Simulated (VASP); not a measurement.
# Ta4Tl3O12 (a cell with a defect) in VASP: single point with PBE

Aim: the single point of Ta4Tl3O12 (a cell with a defect) with PBE.

All numbers are computed with VASP 6.6.1; they aren't measurements. Logs are shortened: lines on timing, memory, paths and dates and some standing lists are left out, and cuts for length are marked.

**1. The cell of the first run**

The cell holds a defect, 19 atoms: a = 7.063 Å, b = 7.063 Å, c = 7.063 Å, α = 109.47°, β = 109.47°, γ = 109.47°.

**2. Single point, PBE**

Input file INCAR:

```
PREC = Accurate
ENCUT = 520
EDIFF = 1E-6
ISMEAR = 0
SIGMA = 0.05
LREAL = False
LASPH = True
NELM = 120
ALGO = Normal
ISIF = 2
LWAVE = False
LCHARG = False
GGA = PE
NBANDS = 92
NELECT = 156.0
GGA_COMPAT = False
```

Input file KPOINTS:

```
regular mesh
0
Gamma
  4 4 4
```

Input file POSCAR:

```
Ta4Tl3O12
1.0
   -4.0780153547      4.0780153547      4.0780153547
    4.0780153547     -4.0780153547      4.0780153547
    4.0780153547      4.0780153547     -4.0780153547
Ta Tl O
4 3 12
Direct
    0.4947263128      0.5083359967      0.4999999565
    0.0083361628     -0.0052735211      0.4999999565
    0.0083360402      0.5083361193      0.0136095613
    0.4947264354     -0.0052735211     -0.0136096839
   -0.4205491767      0.0794511476      0.4999998339
   -0.0020799333     -0.0020803011      0.0000011035
    0.4979190423      0.4979190423     -0.0000007357
    0.7487538016      0.7507591889      0.5000000791
    0.2507592324      0.2487538451      0.5000000791
    0.2507591098      0.7507591889      0.0020053873
    0.7487538016      0.2487537225     -0.0020053873
    0.2478317054      0.5073467901      0.2595150847
    0.7528912309     -0.0133237605      0.2337849216
    0.7528914761      0.5191065545      0.7662149914
    0.2478317054     -0.0116833793      0.7404848284
    0.4883165773      0.7478316619      0.7404848284
    0.0191062302      0.2528911518      0.7662149914
    0.0073469562      0.7478317845      0.2595150847
    0.4866765638      0.2528916422      0.2337849216
```

Potentials or basis: VASP PAW PBE potentials, release 64 (Ta_pv, Tl_d, O).

Launch:

```bash
$ cat potpaw_PBE.64/Ta_pv/POTCAR potpaw_PBE.64/Tl_d/POTCAR potpaw_PBE.64/O/POTCAR > POTCAR
$ mpirun -np 1 vasp_std > vasp.out
```

OUTCAR:

```text
PREC = Accurate
   ENCUT = 520
   EDIFF = 1E-6
   ISMEAR = 0
   LREAL = False
   LASPH = True
   NELM = 120
   ISIF = 2
   GGA = PE
   NELECT = 156.0

 ion  position               nearest neighbor table
   1  0.495  0.508  0.500-  16 1.98  12 1.98   8 2.03   9 2.06  14 2.10  19 2.10   5 3.28   7 3.52
                             6 3.52   6 3.55   7 3.55
   2  0.008  0.995  0.500-  15 1.98  18 1.98   9 2.03   8 2.06  17 2.10  13 2.10   5 3.28   6 3.52
                             7 3.52   7 3.55   6 3.55
   3  0.008  0.508  0.014-  18 1.98  12 1.98  10 2.03  11 2.06  14 2.10  17 2.10   5 3.28   6 3.52
                             7 3.52   7 3.55   6 3.55
   4  0.495  0.995  0.986-  15 1.98  16 1.98  11 2.03  10 2.06  13 2.10  19 2.10   5 3.28   7 3.52
                             6 3.52   6 3.55   7 3.55
   5  0.579  0.079  0.500-  19 2.59  13 2.59  14 2.59  17 2.59   9 2.94  10 2.94  11 2.94   8 2.94
                             1 3.28   4 3.28   3 3.28   2 3.28   6 4.13   7 4.13   7 4.13   6 4.13
   6  0.998  0.998  0.000-  13 2.76  14 2.76  19 2.82  17 2.82   9 2.88  10 2.88  11 2.88   8 2.88
                            12 2.94  15 2.94  18 2.94  16 2.94   2 3.52   3 3.52   4 3.52   1 3.52
   7  0.498  0.498  1.000-  17 2.76  19 2.76  14 2.82  13 2.82   9 2.88  11 2.88  10 2.88   8 2.88
                            16 2.94  18 2.94  15 2.94  12 2.94   2 3.52   4 3.52   3 3.52   1 3.52
   8  0.749  0.751  0.500-   1 2.03   2 2.06   7 2.88   6 2.88   5 2.94
   9  0.251  0.249  0.500-   2 2.03   1 2.06   6 2.88   7 2.88   5 2.94
  10  0.251  0.751  0.002-   3 2.03   4 2.06   6 2.88   7 2.88   5 2.94
  11  0.749  0.249  0.998-   4 2.03   3 2.06   7 2.88   6 2.88   5 2.94
  12  0.248  0.507  0.260-   1 1.98   3 1.98   6 2.94   7 2.94
  13  0.753  0.987  0.234-   4 2.10   2 2.10   5 2.59   6 2.76   7 2.82
  14  0.753  0.519  0.766-   3 2.10   1 2.10   5 2.59   6 2.76   7 2.82
  15  0.248  0.988  0.740-   2 1.98   4 1.98   6 2.94   7 2.94
  16  0.488  0.748  0.740-   1 1.98   4 1.98   7 2.94   6 2.94
  17  0.019  0.253  0.766-   2 2.10   3 2.10   5 2.59   7 2.76   6 2.82
  18  0.007  0.748  0.260-   3 1.98   2 1.98   7 2.94   6 2.94
  19  0.487  0.253  0.234-   4 2.10   1 2.10   5 2.59   7 2.76   6 2.82

  LATTYP: Found a body centered cubic cell.
 ALAT       =     8.1560307094

  Lattice vectors:

 A1 = (  -4.0780153547,   4.0780153547,   4.0780153547)
 A2 = (   4.0780153547,  -4.0780153547,   4.0780153547)
 A3 = (   4.0780153547,   4.0780153547,  -4.0780153547)

Analysis of symmetry for initial positions (statically):
=====================================================================
 Subroutine PRICEL returns:
 Original cell was already a primitive cell.

 Routine SETGRP: Setting up the symmetry group for a
 body centered cubic supercell.
[... 153 lines left out ...]
   PSTRESS=    0.0 pullay stress
   NELECT =     156.0000    total number of electrons
   NUPDOWN=      -1.0000    fix difference up-down
   EMIN   =  10.00;   EMAX   =-10.00  energy-range for DOS
   EFERMI =   0.00;   METHOD = LEGACY
   ISMEAR =     0;   SIGMA  =   0.05  broadening in eV -4-tet -1-fermi 0-gaus
   EFERMI_NEDOS =   21; number of points for ismear=-14 and -15
   IALGO  =     38    algorithm
   IMIX   =      4    mixing-type and parameters
     AMIX     =   0.40;   BMIX     =  1.00
     AMIX_MAG =   1.60;   BMIX_MAG =  1.00
  volume/ion in A,a.u.               =      14.28        96.35
  Fermi-wavevector in a.u.,A,eV,Ry     =   1.361385  2.572644 25.216604  1.853368
  Thomas-Fermi vector in A             =   2.487965
   LORBIT       =      0    0 simple, 1 ext, 2 COOP (PROOUT), +10 PAW based schemes
   GGA     = PE    functional components
   LHFCALC =     F    Hartree Fock is set to
   AEXX    =    0.0000 exact exchange contribution
   IVDW    =     0    specifies the selected vdW correction
   LEPSILON=     F    determine dielectric tensor
   LRPA    =     F    only Hartree local field effects (RPA)
 non-spin polarized calculation
 Gauss-broadening in eV      SIGMA  =   0.05
  energy-cutoff  :      520.00
  volume of cell :      271.27
 maximum number of plane-waves:      7376
 NGX is ok and might be reduce to    54
   NGX = 27   NGY = 27   NGZ = 27

 number of electron     156.0000001 magnetization

 Free energy of the ion-electron system (eV)
  ---------------------------------------------------
  ext. energy  EPLUGINS =         0.00000000
  ---------------------------------------------------
  free energy    TOTEN  =      -151.69450838 eV

  energy without entropy =     -151.69450838  energy(sigma->0) =     -151.69450838

 E-fermi :   4.3265     XC(G=0): -10.6751

 val. band max:        3.9998200966   @ k =   0.5000   0.5000   0.5000
 cond. band min:       4.5709428433   @ k =   0.5000   0.5000   0.5000
 fundamental gap:      0.5711227467
 Fermi energy:         4.3264545888

 k-point     1 :       0.0000    0.0000    0.0000
  band No.  band energies     occupation
      1     -32.0389      2.00000
      2     -32.0389      2.00000
      3     -32.0369      2.00000
      4     -32.0369      2.00000
      5     -32.0022      2.00000
      6     -32.0022      2.00000
[... 1198 lines left out ...]
     89       7.6692      0.00000
     90       7.6692      0.00000
 [bands above 90 left out]

------------------------ aborting loop because EDIFF is reached ----------------------------------------

  FORCE on cell =-STRESS in cart. coord.  units (eV):
  Direction    XX          YY          ZZ          XY          YZ          ZX
  --------------------------------------------------------------------------------------
  -------------------------------------------------------------------------------------
  Total        6.3058706      6.3058706      1.4692213      0.0000000      0.0000000      0.0000000
  in kB       37.2433786     37.2433786      8.6774324      0.0000000      0.0000000      0.0000000
  external PRESSURE =      27.7213966 kB  Pullay stress =       0.0000000 kB

 VOLUME and BASIS-vectors are now :
 -----------------------------------------------------------------------------
  energy-cutoff  :      520.00
  volume of cell :      271.27
      direct lattice vectors                 reciprocal lattice vectors
    -4.078015355  4.078015355  4.078015355     0.000000000  0.122608660  0.122608660
     4.078015355 -4.078015355  4.078015355     0.122608660  0.000000000  0.122608660
     4.078015355  4.078015355 -4.078015355     0.122608660  0.122608660  0.000000000

 POSITION                                       TOTAL-FORCE (eV/Angst)
 -----------------------------------------------------------------------------------
      2.09451      1.98351      2.05150        -0.112602      0.112602      0.248791
      6.06152     -1.98351      2.05150         0.112602     -0.112602      0.248791
      2.09451     -1.98351      2.05150        -0.112602     -0.112602      0.248791
      6.06152      1.98351      2.05150         0.112602      0.112602      0.248791
      0.00000      4.07801      0.64801        -0.000000     -0.000000     -1.750680
      0.00000      0.00001      8.13906        -0.000000      0.000000      0.093086
[... 11 lines left out ...]
      4.07801     -1.96140      2.02132        -0.000000     -0.131522      0.089864
     -0.00000      1.90676      2.06259        -0.000000      0.385251      0.048565
 -----------------------------------------------------------------------------------
    total drift:                                0.019166      0.043429      0.001135

  FREE ENERGIE OF THE ION-ELECTRON SYSTEM (eV)
  ---------------------------------------------------
  free  energy   TOTEN  =      -151.6945083782 eV

  energy  without entropy=     -151.6945083782  energy(sigma->0) =     -151.69450838
```

OSZICAR:

```text
N       E                     dE             d eps       ncg     rms          rms(c)
DAV:   1     0.140790671847E+04    0.14079E+04   -0.87244E+04  2392   0.169E+03
DAV:   2    -0.632555135915E+02   -0.14712E+04   -0.14266E+04  2756   0.458E+02
DAV:   3    -0.184220061276E+03   -0.12096E+03   -0.11999E+03  2680   0.125E+02
DAV:   4    -0.186958539070E+03   -0.27385E+01   -0.27249E+01  2816   0.190E+01
DAV:   5    -0.187018304709E+03   -0.59766E-01   -0.59651E-01  2880   0.263E+00    0.604E+01
DAV:   6    -0.152453020171E+03    0.34565E+02   -0.19726E+02  2920   0.510E+01    0.242E+01
DAV:   7    -0.151940722923E+03    0.51230E+00   -0.16496E+01  2744   0.132E+01    0.155E+01
DAV:   8    -0.151742752476E+03    0.19797E+00   -0.20168E+00  2772   0.627E+00    0.271E+00
DAV:   9    -0.151695171205E+03    0.47581E-01   -0.16462E-01  2716   0.190E+00    0.538E-01
DAV:  10    -0.151693385151E+03    0.17861E-02   -0.48641E-02  2804   0.746E-01    0.234E-01
DAV:  11    -0.151694563379E+03   -0.11782E-02   -0.97926E-03  3176   0.442E-01    0.186E-01
DAV:  12    -0.151694339113E+03    0.22427E-03   -0.45560E-03  3060   0.275E-01    0.588E-02
DAV:  13    -0.151694497659E+03   -0.15855E-03   -0.65942E-04  2628   0.938E-02    0.446E-02
DAV:  14    -0.151694508433E+03   -0.10773E-04   -0.87312E-05  2912   0.372E-02    0.165E-02
DAV:  15    -0.151694509697E+03   -0.12643E-05   -0.13477E-05  2800   0.155E-02    0.677E-03
DAV:  16    -0.151694508599E+03    0.10981E-05   -0.41882E-06  2336   0.839E-03    0.215E-03
DAV:  17    -0.151694508378E+03    0.22072E-06   -0.79912E-07  1488   0.395E-03
   1 F= -.15169451E+03 E0= -.15169451E+03  d E =-.184532E-13
```

stdout:

```text
POSCAR found type information on POSCAR TaTlO
 POSCAR found :  3 types and      19 ions
 scaLAPACK will be used
 -----------------------------------------------------------------------------
|                                                                             |
|                                                                             |
|     You have a (more or less) 'large supercell' and for larger cells it     |
|     might be more efficient to use real-space projection operators.         |
|     Therefore, try LREAL= Auto in the INCAR file.                           |
|     Mind: For very accurate calculation, you might also keep the            |
|     reciprocal projection scheme (i.e. LREAL=.FALSE.).                      |
|                                                                             |
 -----------------------------------------------------------------------------

 LDA part: xc-table for (Slater+PW92), standard interpolation
 POSCAR, INCAR and KPOINTS ok, starting setup
 FFT: planning ... GRIDC
 FFT: planning ... GRID_SOFT
 FFT: planning ... GRID
 WAVECAR not read
 entering main loop
 the old and the new charge density differ
 old charge density:   155.00000 new  156.00000
    0.604E+01
```

Wall time 11 min (1 thread of Intel Xeon 8259CL, shared host); peak memory 0.56 GiB.

What came out:

* Free energy: -151.6945 eV
* Largest force: 1.751 eV/Å

Forces on the atoms (eV/Å):
```
Ta  -0.113  0.113  0.249
Ta   0.113 -0.113  0.249
Ta  -0.113 -0.113  0.249
Ta   0.113  0.113  0.249
Tl   0.000  0.000 -1.751
Tl   0.000  0.000  0.093
Tl   0.000  0.000  0.093
O    0.020 -0.020  0.004
O   -0.020  0.020  0.004
O    0.020  0.020  0.004
O   -0.020 -0.020  0.004
O   -0.132  0.000  0.090
O    0.385  0.000  0.049
O   -0.385  0.000  0.049
O    0.132  0.000  0.090
O    0.000  0.132  0.090
O    0.000 -0.385  0.049
O    0.000 -0.132  0.090
O    0.000  0.385  0.049
```

Caveat: the cell carries a net charge on a neutralising background, which shifts energy and pressure; the cell is charged against a uniform background, so pressure and absolute levels hang on convention; spin-orbit coupling is left out, which moves the levels of the heavy elements.
